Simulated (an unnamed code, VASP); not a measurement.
# ZrO2 (Cubic zirconia) in two plane-wave programs, part 2 of 3

One calculation is typed for both programs; each brings its own data sets. How far apart do they land? The cell is taken from a series of runs on this material, whose earlier steps may have relaxed, scaled, displaced or heated it; both programs get it as it stands.

VASP 6.6.1 and the unnamed code.

So far: Set-up; VASP: zone-centre phonons, PBE, pair 1.

## 2. VASP: zone-centre phonons, PBE, pair 1 (continued)

Level of this step: PBE; plane waves and PAW (O, Zr_sv) (VASP).

Numbers of over 12 decimals in the logs are rounded to 6 here.

OUTCAR, selected parts (step 2):

```text
ion  position               nearest neighbor table
   1  0.250  0.250  0.250-   3 2.20   3 2.20   3 2.20   3 2.20
   2  0.750  0.750  0.750-   3 2.20   3 2.20   3 2.20   3 2.20
   3  0.000  0.000  0.000-   2 2.20   2 2.20   2 2.20   1 2.20   2 2.20   1 2.20   1 2.20   1 2.20

  LATTYP: Found a face centered cubic cell.
 ALAT       =     5.0815475290

 Subroutine GETGRP returns: Found 48 space group operations
 (whereof 48 operations were pure point group operations)

The static configuration has the point symmetry O_h .

 Found     29 irreducible k-points:

   k-points           NKPTS =     29   k-points in BZ     NKDIM =     29   number of bands    NBANDS=     18

   dimension x,y,z NGX =    30 NGY =   30 NGZ =   30
   dimension x,y,z NGXF=    60 NGYF=   60 NGZF=   60

   ENCUT  =  600.0 eV  44.10 Ry    6.64 a.u.   7.18  7.18  7.18*2*pi/ulx,y,z

   NELECT =      24.0000    total number of electrons

 k-points in reciprocal lattice and weights: Automatic mesh
   0.00000000  0.00000000  0.00000000       0.002
   0.12500000  0.00000000  0.00000000       0.016
   0.25000000  0.00000000  0.00000000       0.016
   0.37500000  0.00000000  0.00000000       0.016
   0.50000000  0.00000000  0.00000000       0.008
   0.12500000  0.12500000  0.00000000       0.012
   0.25000000  0.12500000  0.00000000       0.047
   0.37500000  0.12500000  0.00000000       0.047
   0.50000000  0.12500000  0.00000000       0.047
[...]
-0.37500000  0.50000000  0.12500000       0.023
  -0.25000000  0.50000000  0.25000000       0.012

 average (electrostatic) potential at core
       1 -66.4737       2 -66.4737       3 -75.7637

  Total        1.0381869      1.0381869      1.0381869      0.0000000     -0.0000000      0.0000000
  in kB       50.7058577     50.7058577     50.7058577      0.0000000     -0.0000000      0.0000000
  external PRESSURE =      50.7058577 kB  Pullay stress =       0.0000000 kB

  energy-cutoff  :      600.00
  volume of cell :       32.80
      direct lattice vectors                 reciprocal lattice vectors
     0.000000000  2.540773764  2.540773764    -0.196790445  0.196790445  0.196790445
     2.540773764  0.000000000  2.540773764     0.196790445 -0.196790445  0.196790445
     2.540773764  2.540773764  0.000000000     0.196790445  0.196790445 -0.196790445

 POSITION                                       TOTAL-FORCE (eV/Angst)
 -----------------------------------------------------------------------------------
      1.27039      1.27039      1.27039         0.000000      0.000000      0.000000
      3.81116      3.81116      3.81116        -0.000000     -0.000000     -0.000000
      0.00000      0.00000      0.00000        -0.000000     -0.000000     -0.000000
 -----------------------------------------------------------------------------------
    total drift:                                0.000000     -0.000000      0.000000

 MACROSCOPIC STATIC DIELECTRIC TENSOR (including local field effects in DFT)
 ------------------------------------------------------
           5.786532     0.000000     0.000000
           0.000000     5.786532     0.000000
           0.000000     0.000000     5.786532
 ------------------------------------------------------

 PIEZOELECTRIC TENSOR (including local field effects)  for field in x, y, z        (C/m^2)
          XX          YY          ZZ          XY          YZ          ZX
  --------------------------------------------------------------------------------
  x     0.00000     0.00000     0.00000     0.00000     0.00000     0.00000
  y     0.00000     0.00000     0.00000     0.00000     0.00000     0.00000
  z     0.00000     0.00000     0.00000     0.00000     0.00000     0.00000

 BORN EFFECTIVE CHARGES (including local field effects) (in |e|, cummulative output)
 ---------------------------------------------------------------------------------
 ion    1
    1    -2.87628     0.00000     0.00000
    2     0.00000    -2.87628     0.00000
    3     0.00000     0.00000    -2.87628
 ion    2
    1    -2.87628     0.00000     0.00000
    2     0.00000    -2.87628     0.00000
    3     0.00000     0.00000    -2.87628
 ion    3
    1     5.75255    -0.00000     0.00000
    2     0.00000     5.75255     0.00000
    3     0.00000     0.00000     5.75255

 Eigenvectors and eigenvalues of the dynamical matrix
 ----------------------------------------------------

   1 f  =   16.996765 THz   106.793822 2PiTHz  566.951043 cm-1    70.292939 meV
             X         Y         Z           dx          dy          dz
      1.270387  1.270387  1.270387     0.000000    0.149711   -0.691076
      3.811161  3.811161  3.811161    -0.000000   -0.149711    0.691076
      0.000000  0.000000  0.000000    -0.000000   -0.000000    0.000000

   2 f  =   16.996765 THz   106.793822 2PiTHz  566.951043 cm-1    70.292939 meV
             X         Y         Z           dx          dy          dz
      1.270387  1.270387  1.270387     0.335191    0.608498    0.131821
      3.811161  3.811161  3.811161    -0.335191   -0.608498   -0.131821
      0.000000  0.000000  0.000000     0.000000    0.000000    0.000000

   3 f  =   16.996765 THz   106.793822 2PiTHz  566.951043 cm-1    70.292939 meV
             X         Y         Z           dx          dy          dz
      1.270387  1.270387  1.270387     0.622613   -0.327592   -0.070968
      3.811161  3.811161  3.811161    -0.622613    0.327592    0.070968
      0.000000  0.000000  0.000000     0.000000   -0.000000    0.000000

   4 f  =    7.325274 THz    46.026056 2PiTHz  244.344851 cm-1    30.294887 meV
             X         Y         Z           dx          dy          dz
      1.270387  1.270387  1.270387     0.000000    0.000000    0.608379
      3.811161  3.811161  3.811161     0.000000    0.000000    0.608379
      0.000000  0.000000  0.000000     0.000000    0.000000   -0.509658

   5 f  =    7.325274 THz    46.026056 2PiTHz  244.344851 cm-1    30.294887 meV
             X         Y         Z           dx          dy          dz
      1.270387  1.270387  1.270387    -0.409559   -0.449874   -0.000000
      3.811161  3.811161  3.811161    -0.409559   -0.449874   -0.000000
      0.000000  0.000000  0.000000     0.343100    0.376873    0.000000

   6 f  =    7.325274 THz    46.026056 2PiTHz  244.344851 cm-1    30.294887 meV
             X         Y         Z           dx          dy          dz
      1.270387  1.270387  1.270387    -0.449874    0.409559    0.000000
      3.811161  3.811161  3.811161    -0.449874    0.409559    0.000000
      0.000000  0.000000  0.000000     0.376873   -0.343100    0.000000

   7 f/i=    0.000512 THz     0.003217 2PiTHz    0.017076 cm-1     0.002117 meV
             X         Y         Z           dx          dy          dz
      1.270387  1.270387  1.270387    -0.041323    0.358005   -0.000000
      3.811161  3.811161  3.811161    -0.041323    0.358005   -0.000000
      0.000000  0.000000  0.000000    -0.098655    0.854702    0.000000

   8 f/i=    0.000512 THz     0.003217 2PiTHz    0.017076 cm-1     0.002117 meV
             X         Y         Z           dx          dy          dz
      1.270387  1.270387  1.270387     0.000000    0.000000   -0.360382
      3.811161  3.811161  3.811161     0.000000    0.000000   -0.360382
      0.000000  0.000000  0.000000     0.000000    0.000000   -0.860377

   9 f/i=    0.000512 THz     0.003217 2PiTHz    0.017076 cm-1     0.002117 meV
             X         Y         Z           dx          dy          dz
      1.270387  1.270387  1.270387    -0.358005   -0.041323   -0.000000
      3.811161  3.811161  3.811161    -0.358005   -0.041323    0.000000
      0.000000  0.000000  0.000000    -0.854702   -0.098655    0.000000

 MACROSCOPIC STATIC DIELECTRIC TENSOR IONIC CONTRIBUTION
 ------------------------------------------------------
          35.090780     0.000000     0.000000
           0.000000    35.090780     0.000000
           0.000000     0.000000    35.090780
 ------------------------------------------------------

 ELASTIC MODULI CONTR FROM IONIC RELAXATION (kBar)
 Direction    XX          YY          ZZ          XY          YZ          ZX
 --------------------------------------------------------------------------------
 XX           0.0000      0.0000      0.0000      0.0000      0.0000      0.0000
 YY           0.0000      0.0000      0.0000      0.0000      0.0000      0.0000
 ZZ           0.0000      0.0000      0.0000      0.0000      0.0000      0.0000
 XY           0.0000      0.0000      0.0000   -266.7143     -0.0000      0.0000
 YZ           0.0000      0.0000      0.0000     -0.0000   -266.7143      0.0000
 ZX           0.0000      0.0000      0.0000      0.0000      0.0000   -266.7143
 --------------------------------------------------------------------------------

 PIEZOELECTRIC TENSOR IONIC CONTR  for field in x, y, z        (C/m^2)
          XX          YY          ZZ          XY          YZ          ZX
  --------------------------------------------------------------------------------
  x     0.00000     0.00000     0.00000    -0.00000     0.00000    -0.00000
  y     0.00000     0.00000     0.00000    -0.00000     0.00000     0.00000
  z     0.00000     0.00000     0.00000    -0.00000     0.00000    -0.00000
```

## 3. The unnamed code: zone-centre phonons, PBE, pair 1

The unnamed code runs on its PAW soft_1 files.

The same cell, functional and mesh now go to the unnamed code, which takes its cutoff from its data sets.

input.yaml

```yaml
crystal:
  lattice:
    - [0.0, 2.5407737645, 2.5407737645]
    - [2.5407737645, 0.0, 2.5407737645]
    - [2.5407737645, 2.5407737645, 0.0]
  atoms:
    - { symbol: O, position: [0.25, 0.25, 0.25] }
    - { symbol: O, position: [0.75, 0.75, 0.75] }
    - { symbol: Zr, position: [0.0, 0.0, 0.0] }
kpoints:
  mp_grid: { grid: [8, 8, 8] }
hamiltonian:
  xc: pbe
  pseudopotentials: { kind: paw, paw: { folder: soft_1 } }
scf:
  occupations: { method: fixed }
output:
  eigenvalues: true
phonons:
  method: dfpt
  dielectric: true
  rigid_motions: translations
```

Run with:

```bash
dft run input.yaml --threads 4 --pin off --max-ram 10240MiB --backend cpu --events-out ev --progress --plain --runs-dir out
```

What it wrote:

```text
Engine: dft, x86_64-unknown-linux-gnu
Pseudopotentials: kind: paw
Pseudopotential: O, paw, valence charge 6, recommended cutoff 420 eV (normal), soft_1/O.paw
Pseudopotential: Zr, paw, valence charge 12, recommended cutoff 420 eV (normal), soft_1/Zr.paw
Functional definition: PBE
  parameter kappa = 0.804
  parameter beta = 0.066725
  exchange = pbe_x(kappa = kappa, mu = beta*pi^2/3)
  correlation = pbe_c(beta = beta)
Crystal: 3 atoms, lattice volume = 32.804 Å³
Basis set: ecut = 420 eV, 645 PW (Γ), exchange–correlation on 50×50×50 points (8 copies of the dense FFT grid, shifted against one another)
Bands: 16, of which v1, the nominal top of the filled ones, is band 12 counted from 1 (11 counted from 0)
Symmetry: 48 space group operations
k-points: 95 of 512 (irreducible under 4 space group operations, time reversal used)
Non-local potential: O, projectors of the file, l = 0: 2, l = 1: 2, l = 2: 1
Non-local potential: Zr, projectors of the file, l = 0: 3, l = 1: 2, l = 2: 2, l = 3: 1
PAW form: soft (Blöchl's): semilocal exchange-correlation on the pseudo side does not see the compensation charge
PAW one-centre angular grid: O, 110 points (default); XC on 64 Gauss nodes
PAW one-centre angular grid: Zr, 590 points (default); XC on 64 Gauss nodes
Initial density: superposition of atomic densities (chi_scale 0.1, normalization cell, long waves kept (reshape's long-wave potential 0.00 eV rms))
Initial wavefunctions: pseudopotential atomic-orbital guess
Functional: x = pbe(κ = 0.804, μ = 0.219515), c = pbe(β = 0.066725)
SCF iter   1: F=—  HF=-5323.939940 eV  |F-HF|=—  |Δ(HF+E_count)|=         —  Δρ=6.00e-2  dr2=1.17e0  ethr=3.10e-3  ⟨swp⟩=4.0  Hψ=6640  notcnv=0  defer=190
preconditioner: auto → none  [insulator: Δε(μ)=3.843 eV  Ē_g=17.493 eV  n_scr=14 (ndim 8)  ℏωp=30.4 eV  f_vac=0.000  ε∞_Penn≈4.0]
SCF iter   2: F=—  HF=-5323.867731 eV  |F-HF|=—  |Δ(HF+E_count)|=   7.22e-2  Δρ=4.42e-2  dr2=3.62e-1  ethr=3.10e-3  ⟨swp⟩=2.0  Hψ=3122  notcnv=0  defer=190
SCF iter   3: F=—  HF=-5323.842358 eV  |F-HF|=—  |Δ(HF+E_count)|=   2.54e-2  Δρ=1.73e-2  dr2=1.09e-1  ethr=1.51e-3  ⟨swp⟩=2.0  Hψ=2335  notcnv=0  defer=190
SCF iter   4: F=—  HF=-5323.841900 eV  |F-HF|=—  |Δ(HF+E_count)|=   4.58e-4  Δρ=4.52e-3  dr2=6.67e-3  ethr=4.56e-4  ⟨swp⟩=2.0  Hψ=2263  notcnv=0  defer=190
SCF iter   5: F=—  HF=-5323.843795 eV  |F-HF|=—  |Δ(HF+E_count)|=   1.89e-3  Δρ=5.49e-4  dr2=6.09e-5  ethr=2.78e-5  ⟨swp⟩=2.0  Hψ=2339  notcnv=0  defer=190
SCF iter   6: F=—  HF=-5323.843876 eV  |F-HF|=—  |Δ(HF+E_count)|=   8.12e-5  Δρ=5.65e-5  dr2=6.86e-7  ethr=2.54e-7  ⟨swp⟩=2.2  Hψ=2530  notcnv=0  defer=36
SCF iter   7: F=—  HF=-5323.843877 eV  |F-HF|=—  |Δ(HF+E_count)|=   7.91e-7  Δρ=6.04e-6  dr2=8.72e-9  ethr=2.86e-9  ⟨swp⟩=2.0  Hψ=2514  notcnv=0
SCF iter   8: F=-5323.843877 eV  HF=-5323.843877 eV  |F-HF|=8.00e-11  |Δ(HF+E_count)|=   5.61e-9  Δρ=5.09e-7  dr2=3.13e-11  ethr=1.00e-12  ⟨swp⟩=6.8  Hψ=10384  notcnv=0
SCF 1 converged in 8 iterations: F = -5323.843877 eV  dr2 = 3.13e-11
  greatest PAW one-centre occupation: 0.997 electrons in one spin orbital (limit 2), on the Zr atom at site 2 (counted from 0), in its partial waves of l = 0
DFPT response loops at Γ: preconditioner auto → none (the input reference at scf.mixing.eps_inf says where Resta's filter doesn't serve); β = 0.50; Broyden in place of MSR1
SCF converged after 8 iterations
Free energy (F): -5323.843877 eV
Harris-Foulkes:  -5323.843877 eV  (|F-HF|=8.00e-11)
Internal energy: -5323.843877 eV  (E = F + TS)
E sigma→0 (E₀):  -5323.843877 eV
Fermi energy:    12.182585 eV
--- Per-component energies (eV) ---
  E_band       = -60.127864
  E_kinetic    = 656.744200
  E_local      = -1108.169196  (includes V_loc(G=0)·N_el)
  E_nonlocal   = 176.113950
  E_hartree    = 382.207041
  E_xc         = -300.518565
  E_vxc        = -369.004304  (∫ρ·V_xc dr)
  E_paw        = -3288.665933  (= ΣΔE_a)
  E_vpaw       = -180.228099  (= ΣTr[D̂ρ^β])
  E_aug_tail   = 0.001554  (compensation charges beyond the density's cutoff)
  E_ewald      = -1841.556928
  E_smearing   = -0.000000  (= −TS)
  E_closure    = 0.000000  (closes the sum)
  Σ components = -5323.843877   (vs F -5323.843877, Δ=0.00e0)
--- Band table (eV; the first three rows and the last of 95) ---
  k-point 0: bands = [... 8 lower, 6.9226, 11.6481, 11.6481, 11.6481, 15.5594, 15.5594, 18.7970, 21.6075]
  k-point 1: bands = [... 8 lower, 7.3451, 11.2803, 11.3685, 11.3685, 15.8460, 15.8460, 19.2640, 21.0896]
  k-point 2: bands = [... 8 lower, 8.3401, 10.5457, 10.8781, 10.8781, 16.2578, 16.2578, 19.0440, 20.9499]
  k-point 94: bands = [... 8 lower, 9.7963, 9.7963, 10.7963, 11.9793, 16.6505, 16.7905, 18.5154, 18.5154]
--- Phonons (Γ-DFPT): 2 representative perturbations + reference, on 95 of 512 k-points (Σ response iterations 6) ---
  k mesh reduced under 4 symmetry operations, with k and −k counted as one. Each operation leaves every solved perturbation unchanged. A smaller set is not considered because the run solves the response to a homogeneous field
  ASR residual: 2.315e-4 → 0.000e0 eV/Å²; symmetrization residual: 2.571e-6 eV/Å²
  ASR residual per site (eV/Å²): 2.32e-4 2.32e-4 4.49e-5
  Γ frequencies (cm⁻¹): 0.00 0.00 0.00 240.26 240.26 240.26 565.22 565.22 565.22
  ε∞ (high-frequency dielectric tensor):
        5.784030    -0.000000     0.000000
        0.000000     5.784030     0.000000
        0.000000     0.000000     5.784030
  ε⁰ (static dielectric tensor: ions relaxed, cell fixed):
       42.097508    -0.000000     0.000000
       -0.000000    42.097508    -0.000000
        0.000000    -0.000000    42.097508
  ε⁰ − ε∞ (ionic part):
       36.313479    -0.000000     0.000000
       -0.000000    36.313479    -0.000000
        0.000000    -0.000000    36.313479
  softest optical mode at Γ: 240.26 cm⁻¹; the repairs (sum rule, projections) moved no ω² at Γ by more than (2.08 cm⁻¹)²
  Born effective charges Z* (e; rows j = field, columns β = displacement):
    site 0:
        -2.87677    0.00000   -0.00000
        -0.00000   -2.87677   -0.00000
         0.00000    0.00000   -2.87677
    site 1:
        -2.87677    0.00000   -0.00000
         0.00000   -2.87677    0.00000
        -0.00000    0.00000   -2.87677
    site 2:
         5.75354   -0.00000    0.00000
         0.00000    5.75354    0.00000
         0.00000   -0.00000    5.75354
  Z* charge neutrality: 1.954e-5 e pre-enforcement
  k-mesh period / interband length: 28.7 Å / 1.34 Å = 21.50 at k = (0.0000, 0.0000, 0.0000), direct gap 3.911 eV — 14 or more, which is no proof of convergence
  optical modes at Γ without the LO–TO term, one row a degenerate level:
      ω (cm⁻¹)  modes    IR ((D/Å)²/amu)
        240.26      3            96.7192
        565.22      3             0.0000
  optical modes at Γ + LO–TO along q̂ = [1.0000, 0.0000, 0.0000]:
      ω (cm⁻¹)  modes    IR ((D/Å)²/amu)
        240.26      2            64.4794
        565.22      3             0.0000
        648.17      1            32.2397
  optical modes at Γ + LO–TO along q̂ = [0.0000, 1.0000, 0.0000]:
      ω (cm⁻¹)  modes    IR ((D/Å)²/amu)
        240.26      2            64.4794
        565.22      3             0.0000
        648.17      1            32.2397
  optical modes at Γ + LO–TO along q̂ = [0.0000, 0.0000, 1.0000]:
      ω (cm⁻¹)  modes    IR ((D/Å)²/amu)
        240.26      2            64.4794
        565.22      3             0.0000
        648.17      1            32.2397
```

The job ended after 6.9 s (4 threads of Intel Xeon Platinum 8581C at 2.30GHz (Emerald Rapids), shared host; peak memory 0.54 GiB).

The column dr2 measures how far the density is from self-consistency, as an energy; F and HF (Harris–Foulkes) agree once it is small.

## 4. Side by side

Known differences besides the potentials themselves: fixed occupations in the unnamed code, narrow Gaussian smearing in VASP; the cutoff is 420 eV in the unnamed code and 600 eV in VASP. Total energies have different zeros and are not compared.

The two programs side by side:

| quantity | unnamed code | VASP | difference |
| --- | --- | --- | --- |
| ε∞ xx | 5.78 | 5.79 | -0.04 % |
| ε∞ yy | 5.78 | 5.79 | -0.04 % |
| ε∞ zz | 5.78 | 5.79 | -0.04 % |
| Born charge of O1 (mean of the diagonal) (e) | -2.88 | -2.88 | 0.00 |
| Born charge of Zr3 (mean of the diagonal) (e) | 5.75 | 5.75 | 0.00 |
| optical mode 1 to 3 (cm⁻¹) | 240.3 | 244.3 | -1.67 % |
| optical mode 4 to 6 (cm⁻¹) | 565.2 | 567.0 | -0.31 % |

Modes are paired by rising frequency, not by their patterns, so a pair may set unlike modes beside each other; they are those without the splitting of longitudinal modes.

(Continued in part 3 of 3.)

[Lines on the potential files, build, host, timing and source positions are cut from VASP's logs without a mark.]

[Logs are printed without paths, hosts, clocks, repeated set-up lines and the standing remarks that a program may print on its own settings, such as how far it seeks lower states.]

[Hosts, paths, dates, database ids (printed as entryN), source tags and the programs' standing remarks are cut or masked in the printed files.]

[VASP runs that did not converge can be left out without a line of their own.]
